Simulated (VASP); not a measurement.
**CdGeAs2: cell size against the level of theory**

Which functional gives the lattice of CdGeAs2 as experiment finds it, and is a dearer one worth its cost? The levels: LDA, PBEsol, PBE, r2SCAN, PBE + D3(BJ), r2SCAN + rVV10, BLYP + D3(BJ) and AM05. LASPH is on for some levels and off for others; the table marks which. The start is a computed cell from the Materials Project.

Calculated with VASP 6.6.1; LDA; plane waves and PAW (Cd, Ge_d, As), in the first sound run; inputs show where later runs differ.

**Measured values to reproduce.**

“Homogeneous limit of Cd(1-x)Mn(x)GeAs(2) alloy: electrical and magnetic properties” (2014, arxiv:1401.4037) reports for CdGeAs2, tetragonal chalcopyrite, by high-resolution XRD, Rietveld refinement (undoped vertical Bridgman crystal): lattice constant a (a of pure CdGeAs2) 5.9452 ± 0.0002 Å; lattice constant c (c of pure CdGeAs2) 11.2153 ± 0.0003 Å.

**1. Starting point**

Before any relaxation, the start is as follows. Symmetry: I-42d, No. 122, tetragonal system. The conventional cell has a = 5.978 Å, b = 5.978 Å, c = 11.329 Å, α = 90.00°, β = 90.00°, γ = 90.00°. Nearest to Cd lie 4 As at 2.65 Å. Nearest to Ge lie 4 As at 2.45 Å. Nearest to As lie 2 Ge at 2.45 Å and 2 Cd at 2.65 Å. Farther neighbours are not listed.

As a file:

```
Cd Ge As
1.0
    -2.98887    2.98887    5.66430
     2.98887   -2.98887    5.66430
     2.98887    2.98887   -5.66430
Cd Ge As
2 2 4
Direct
  0.25000 0.75000 0.50000
  0.50000 0.50000 0.00000
  0.00000 0.00000 0.00000
  0.75000 0.25000 0.50000
  0.87500 0.34622 0.97122
  0.65378 0.62500 0.52878
  0.37500 0.90378 0.02878
  0.09622 0.12500 0.47122
```

**2. Relaxation with LDA**

The start need not lie at this functional's minimum. ISIF = 3 frees volume, shape and positions, and EDIFFG sets the threshold on forces and stress at which the search stops. LDA, the lowest rung, knows the local density alone.

INCAR

```
SYSTEM = CdGeAs2
PREC = Accurate
ENCUT = 520
EDIFF = 1E-06
NELM = 100
ISMEAR = -1
SIGMA = 0.05
LREAL = .FALSE.
ALGO = Normal
GGA = CA
NBANDS = 44
LORBIT = 11
LWAVE = .FALSE.
LCHARG = .FALSE.
KPAR = 8
IBRION = 2
NSW = 60
ISIF = 3
EDIFFG = -0.01
```

POSCAR

```
CdGeAs2
1.0
   -2.9888745628      2.9888745628      5.6642966801
    2.9888745628     -2.9888745628      5.6642966801
    2.9888745628      2.9888745628     -5.6642966801
Cd Ge As
2 2 4
Direct
    0.2500000000      0.7500000000      0.5000000000
    0.5000000000      0.5000000000      0.0000000000
    0.0000000000      0.0000000000      0.0000000000
    0.7500000000      0.2500000000      0.5000000000
    0.8750000000      0.3462175700      0.9712175700
    0.6537824300      0.6250000000      0.5287824300
    0.3750000000      0.9037824300      0.0287824300
    0.0962175700      0.1250000000      0.4712175700
```

KPOINTS

```
Automatic mesh
0
Gamma
6 6 6
0 0 0
```

PAW data sets: Cd, Ge_d and As (PBE family, release 64).

Launch:

```
mpirun -np 8 vasp_std
```

The log of the run:

```text
[banner, memory and clock lines left out]
running    8 mpi-ranks, on    1 nodes
 distrk:  each k-point on    1 cores,    8 groups
 distr:  one band on    1 cores,    1 groups

 POSCAR found type information on POSCAR CdGeAs
 POSCAR found :  3 types and       8 ions
|                                                                             |
|           W    W    AA    RRRRR   N    N  II  N    N   GGGG   !!!           |
|           W    W   A  A   R    R  NN   N  II  NN   N  G    G  !!!           |
|           W    W  A    A  R    R  N N  N  II  N N  N  G       !!!           |
|           W WW W  AAAAAA  RRRRR   N  N N  II  N  N N  G  GGG   !            |
|           WW  WW  A    A  R   R   N   NN  II  N   NN  G    G                |
|           W    W  A    A  R    R  N    N  II  N    N   GGGG   !!!           |
|                                                                             |
|     For optimal performance we recommend to set                             |
|       NCORE = 2 up to number-of-cores-per-socket                            |
|     NCORE specifies how many cores store one orbital (NPAR=cpu/NCORE).      |
|     This setting can greatly improve the performance of VASP for DFT.       |
|     The default, NCORE=1 might be grossly inefficient on modern             |
|     multi-core architectures or massively parallel machines. Do your        |
|     Unfortunately you need to use the default for GW and RPA                |
|     calculations (for HF NCORE is supported but not extensively tested      |
|     yet).                                                                   |
|                                                                             |

|                                                                             |
|               ----> ADVICE to this user running VASP <----                  |
|                                                                             |
|     You enforced a specific xc type in the INCAR file but a different       |
|     [... a line on the potential file left out ...]
|     I HOPE YOU KNOW WHAT YOU ARE DOING!                                     |
|                                                                             |

 LDA part: xc-table for (Slater(with rela. corr.)+CA(PZ))
 , standard interpolation
 POSCAR, INCAR and KPOINTS ok, starting setup
 FFT: planning ... GRIDC
 FFT: planning ... GRID_SOFT
 FFT: planning ... GRID
 WAVECAR not read
 entering main loop
       N       E                     dE             d eps       ncg     rms          rms(c)
DAV:   1     0.697993475663E+03    0.69799E+03   -0.33249E+04  3380   0.264E+03
DAV:   2     0.742894236457E+02   -0.62370E+03   -0.60486E+03  2680   0.813E+02
DAV:   3    -0.301323739021E+02   -0.10442E+03   -0.10237E+03  3024   0.183E+02
DAV:   4    -0.365451452534E+02   -0.64128E+01   -0.63831E+01  3084   0.515E+01
DAV:   5    -0.366900487957E+02   -0.14490E+00   -0.14476E+00  3128   0.798E+00    0.807E+00
DAV:   6    -0.356013514684E+02    0.10887E+01   -0.25352E+00  3084   0.134E+01    0.611E+00
DAV:   7    -0.354957875407E+02    0.10556E+00   -0.87052E-01  3120   0.389E+00    0.281E+00
DAV:   8    -0.354789207504E+02    0.16867E-01   -0.10489E-01  3100   0.256E+00    0.525E-01
DAV:   9    -0.354763916592E+02    0.25291E-02   -0.18724E-02  3124   0.132E+00    0.106E-01
DAV:  10    -0.354761127064E+02    0.27895E-03   -0.15924E-03  2912   0.320E-01    0.479E-02
DAV:  11    -0.354761345885E+02   -0.21882E-04   -0.56515E-04  3088   0.129E-01    0.275E-02
DAV:  12    -0.354761200258E+02    0.14563E-04   -0.13395E-04  2612   0.790E-02    0.126E-02
DAV:  13    -0.354761216219E+02   -0.15961E-05   -0.64643E-06  2388   0.199E-02    0.534E-03
DAV:  14    -0.354761209147E+02    0.70717E-06   -0.15914E-06  1944   0.111E-02
   1 F= -.35476121E+02 E0= -.35475570E+02  d E =-.354761E+02
 curvature:   0.00 expect dE= 0.000E+00 dE for cont linesearch  0.000E+00
 trial: gam= 0.00000 g(F)=  0.918E-02 g(S)=  0.132E+00 ort = 0.000E+00 (trialstep = 0.100E+01)
 search vector abs. value=  0.141E+00
 bond charge predicted
       N       E                     dE             d eps       ncg     rms          rms(c)
DAV:   1    -0.371434304940E+02   -0.16673E+01   -0.28571E+01  3152   0.539E+01    0.791E+00
DAV:   2    -0.357943269224E+02    0.13491E+01   -0.35719E+00  3068   0.221E+01    0.319E+00
DAV:   3    -0.355726003568E+02    0.22173E+00   -0.49895E-01  3184   0.602E+00    0.201E+00
DAV:   4    -0.355283821784E+02    0.44218E-01   -0.94869E-02  2992   0.241E+00    0.532E-01
DAV:   5    -0.355253412293E+02    0.30409E-02   -0.16849E-02  2916   0.126E+00    0.222E-01
DAV:   6    -0.355252174593E+02    0.12377E-03   -0.45176E-03  2980   0.442E-01    0.117E-01
DAV:   7    -0.355250653291E+02    0.15213E-03   -0.99177E-04  2864   0.271E-01    0.392E-02
DAV:   8    -0.355250623549E+02    0.29742E-05   -0.78667E-05  3064   0.540E-02    0.421E-02
DAV:   9    -0.355250519115E+02    0.10443E-04   -0.53159E-05  2808   0.597E-02    0.732E-03
DAV:  10    -0.355250524645E+02   -0.55294E-06   -0.59817E-06  2572   0.117E-02
   2 F= -.35525052E+02 E0= -.35524536E+02  d E =-.489315E-01
[...]
3 F= -.35530676E+02 E0= -.35530158E+02  d E =-.545552E-01
[...]
4 F= -.35535768E+02 E0= -.35535258E+02  d E =-.509151E-02
[...]
5 F= -.35537756E+02 E0= -.35537255E+02  d E =-.707941E-02
[...]
6 F= -.35537932E+02 E0= -.35537424E+02  d E =-.176760E-03
 trial-energy change:   -0.000177  1 .order   -0.000167   -0.000204   -0.000130
 step:   2.0400(harm=  3.2381)  dis= 0.00002  next Energy=   -35.537985 (dE=-0.230E-03)
 bond charge predicted
       N       E                     dE             d eps       ncg     rms          rms(c)
DAV:   1    -0.355383115183E+02   -0.37944E-03   -0.11642E-02  3024   0.672E-01    0.112E-01
DAV:   2    -0.355381151024E+02    0.19642E-03   -0.37075E-04  3320   0.206E-01    0.642E-02
DAV:   3    -0.355380227977E+02    0.92305E-04   -0.91023E-05  3624   0.820E-02    0.214E-02
DAV:   4    -0.355380180491E+02    0.47485E-05   -0.22873E-05  3220   0.377E-02    0.588E-03
DAV:   5    -0.355380181861E+02   -0.13695E-06   -0.29731E-06  2300   0.158E-02
   7 F= -.35538018E+02 E0= -.35537504E+02  d E =-.262634E-03
 curvature:  -1.09 expect dE=-0.457E-04 dE for cont linesearch -0.295E-04
 trial: gam=-0.15340 g(F)=  0.329E-07 g(S)=  0.417E-04 ort = 0.692E-04 (trialstep = 0.134E+01)
 search vector abs. value=  0.247E-04
 reached required accuracy - stopping structural energy minimisation
```

Elapsed: 2.6 min, on 8 MPI ranks of Intel Xeon 6975P-C (Granite Rapids), shared host; peak memory 4.2 GiB; 21 min of CPU time.

Lines that name or quote the potential files are left out of all logs, and their timing lines are given in words.

From OUTCAR (step 2):

```text
ion  position               nearest neighbor table
   1  0.250  0.750  0.500-   7 2.65   6 2.65   8 2.65   5 2.65
   2  0.500  0.500  0.000-   6 2.65   5 2.65   7 2.65   8 2.65
   3  0.000  0.000  0.000-   6 2.45   5 2.45   7 2.45   8 2.45
   4  0.750  0.250  0.500-   7 2.45   6 2.45   5 2.45   8 2.45
   5  0.875  0.346  0.971-   3 2.45   4 2.45   1 2.65   2 2.65
   6  0.654  0.625  0.529-   3 2.45   4 2.45   1 2.65   2 2.65
   7  0.375  0.904  0.029-   4 2.45   3 2.45   2 2.65   1 2.65
   8  0.096  0.125  0.471-   3 2.45   4 2.45   2 2.65   1 2.65

  LATTYP: Found a body centered tetragonal cell.
 ALAT       =     5.9777491256
 C/A-ratio  =     1.8951269319

 Subroutine GETGRP returns: Found  8 space group operations
 (whereof  4 operations were pure point group operations)

The static configuration has the point symmetry S_4 .
 The point group associated with its full space group is D_2d.

 Found     30 irreducible k-points:

   k-points           NKPTS =     30   k-points in BZ     NKDIM =     30   number of bands    NBANDS=     44

   dimension x,y,z NGX =    54 NGY =   54 NGZ =   54
   dimension x,y,z NGXF=   108 NGYF=  108 NGZF=  108

   ENCUT  =  520.0 eV  38.22 Ry    6.18 a.u.  13.14 13.14 13.14*2*pi/ulx,y,z

   NELECT =      72.0000    total number of electrons

 k-points in reciprocal lattice and weights: Automatic mesh
   0.00000000  0.00000000  0.00000000       0.005
   0.16666667 -0.00000000  0.00000000       0.037
   0.33333333 -0.00000000  0.00000000       0.037
   0.50000000 -0.00000000  0.00000000       0.019
   0.16666667  0.16666667  0.00000000       0.037
   0.33333333  0.16666667  0.00000000       0.074
   0.50000000  0.16666667  0.00000000       0.074
  -0.33333333  0.16666667 -0.00000000       0.074
  -0.16666667  0.16666667  0.00000000       0.019
[...]
-0.33333333 -0.33333333  0.33333333       0.009
   0.50000000  0.50000000  0.50000000       0.005

 average (electrostatic) potential at core
       1 -38.3937       2 -38.3937       3 -75.9048       4 -75.9048       5 -50.9877
       6 -50.9877       7 -50.9877       8 -50.9877

 E-fermi :   3.0419

 k-point     1 :       0.0000    0.0000    0.0000
  band No.  band energies     occupation
    ...
     33       0.6893      2.00000
     34       2.7815      1.98913
     35       2.8666      1.94170
     36       2.8666      1.94170
     37       3.0779      0.65472
     38       4.1578      0.00000
     39       4.6185      0.00000
     40       5.8272      0.00000
     41       5.8272      0.00000
     42       6.1955      0.00000
    ...

 k-point     2 :       0.1667   -0.0000    0.0000
  band No.  band energies     occupation
    ...
     32       0.6675      2.00000
     33       0.8295      2.00000
     34       1.3855      2.00000
     35       2.5100      1.99995
     36       2.8666      1.94179
     37       4.0432      0.00000
     38       4.6104      0.00000
     39       5.0469      0.00000
     40       5.5406      0.00000
     41       5.8921      0.00000
    ...

 k-point     3 :       0.3333   -0.0000    0.0000
  band No.  band energies     occupation
    ...
     32       0.0849      2.00000
     33       0.7333      2.00000
     34       1.3746      2.00000
     35       1.8760      2.00000
     36       2.5170      1.99994
     37       4.5918      0.00000
     38       4.8628      0.00000
     39       5.5671      0.00000
     40       5.8809      0.00000
     41       6.0327      0.00000
    ...

  Total       -0.0519036     -0.0519036      0.0391101      0.0000000     -0.0000000      0.0000000
  in kB       -0.4258003     -0.4258003      0.3208462      0.0000000     -0.0000000      0.0000000
  external PRESSURE =      -0.1769182 kB  Pullay stress =       0.0000000 kB

  energy-cutoff  :      520.00
  volume of cell :      195.30
      direct lattice vectors                 reciprocal lattice vectors
    -2.947408601  2.947408601  5.620326509     0.000000000  0.169640545  0.088962803
     2.947408601 -2.947408601  5.620326509     0.169640545  0.000000000  0.088962803
     2.947408601  2.947408601 -5.620326509     0.169640545  0.169640545  0.000000000

 POSITION                                       TOTAL-FORCE (eV/Angst)
 -----------------------------------------------------------------------------------
      2.94741      0.00000      2.81016         0.000000     -0.000000      0.000000
      0.00000      0.00000      5.62033         0.000000     -0.000000      0.000000
     -0.00000      0.00000      0.00000         0.000000     -0.000000     -0.000000
      0.00000      2.94741      2.81016         0.000000     -0.000000     -0.000000
      1.33064      4.42111      1.40508        -0.000413     -0.000000      0.000000
      1.47370      1.61677      4.21524         0.000000      0.000413     -0.000000
      1.61677     -1.47370      7.02541         0.000413     -0.000000     -0.000000
      1.47370      1.33064     -1.40508         0.000000     -0.000413      0.000000
 -----------------------------------------------------------------------------------
    total drift:                               -0.000002     -0.000002     -0.000002

  FREE ENERGIE OF THE ION-ELECTRON SYSTEM (eV)
  ---------------------------------------------------
  free  energy   TOTEN  =       -35.5380181861 eV

  energy  without entropy=      -35.5369900293  energy(sigma->0) =      -35.53750411

 reached required accuracy - stopping structural energy minimisation

 total charge
# of ion       s       p       d       tot
------------------------------------------
    1        0.512   0.389   9.507  10.409
    2        0.512   0.389   9.507  10.409
    3        1.127   1.172  10.061  12.360
    4        1.127   1.172  10.061  12.360
    5        1.240   1.538   0.034   2.812
    6        1.240   1.538   0.034   2.812
    7        1.240   1.538   0.034   2.812
    8        1.240   1.538   0.034   2.812
--------------------------------------------------
tot          8.239   9.276  39.271  56.786

[... 3 further parts left out ...]
```

The gap is read on the k-mesh alone, so it is an upper bound where the band edges lie off the mesh. The PAW data sets were made with PBE, though LDA sets exist; this is a small mismatch. The run keeps the 8 symmetry operations of its start, so it cannot find a distortion of lower symmetry.

Step by step:

```tsv
step	energy less that of the first step (eV)	largest force (eV/Å)	pressure (GPa)	volume (Å³)
1	0.0000	0.2181	-2.13	202.41
2	-0.0489	0.1686	0.91	192.70
3	-0.0546	0.1829	0.12	194.98
4	-0.0596	0.0948	0.07	195.07
5	-0.0616	0.0036	0.01	195.18
6	-0.0618	0.0018	-0.01	195.25
7	-0.0619	0.0004	-0.02	195.30
```

```tsv
conventional cell, symmetrised	before	after	change
a (Å)	5.978	5.895	-1.4 %
b (Å)	5.978	5.895	-1.4 %
c (Å)	11.329	11.241	-0.8 %
volume (Å³/atom)	25.30	24.41	-3.5 %
```

The atoms that moved most (Å, as changes of fractional coordinates times the final cell):

```tsv
atom	dx	dy	dz	length
As8	0.000	0.027	0.000	0.027
As5	0.027	0.000	0.000	0.027
As7	-0.027	0.000	0.000	0.027
As6	0.000	-0.027	0.000	0.027
```

The relaxed structure:

```xyz
8
Lattice="-2.9474 2.9474 5.6203 2.9474 -2.9474 5.6203 2.9474 2.9474 -5.6203" Properties=species:S:1:pos:R:3 pbc="T T T"
Cd    2.9474    0.0000    2.8102
Cd    0.0000    0.0000    5.6203
Ge    0.0000    0.0000    0.0000
Ge    0.0000    2.9474    2.8102
As    1.3306    4.4211    1.4051
As    1.4737    1.6168    4.2152
As    1.6168   -1.4737    7.0254
As    1.4737    1.3306   -1.4051
```

This step gave:

| Item | Value |
| --- | --- |
| electrons | 72 |
| bands | 44 |
| irreducible k-points | 30 |
| symmetry operations | 8 |
| free energy (TOTEN) | -35.54 eV |
| energy at zero smearing | -35.54 eV |
| Fermi energy | 3.042 eV |
| pressure | -0.01769 GPa |
| metallic | no |
| valence top at k | 0, 0, 0 |
| conduction bottom at k | 0, 0, 0 |
| least direct gap at k | 0, 0, 0 |
| SCF cycles over all ionic steps | 54 |
| gap on the k-mesh | 0.2113 eV |
| least direct gap on the k-mesh | 0.2113 eV |

It ends with forces under 0.001 eV/Å and a pressure of -0.02 GPa. The conventional cell has a = 5.895 and c = 11.241 Å.

(Continued in part 2 of 3.)

[Lines on the potential files, build, host, timing and source positions are cut from VASP's logs without a mark.]

[Logs are printed without paths, hosts, clocks, repeated set-up lines and the standing remarks that a program may print on its own settings, such as how far it seeks lower states.]

[Hosts, paths, dates, database ids (printed as entryN), source tags and the programs' standing remarks are cut or masked in the printed files.]

[A measured line is paired with the nearest computed mode of its activity, which favours agreement.]

[In band tables of VASP the shares of atoms and orbitals are scaled to a sum of 1 inside the atoms' spheres.]
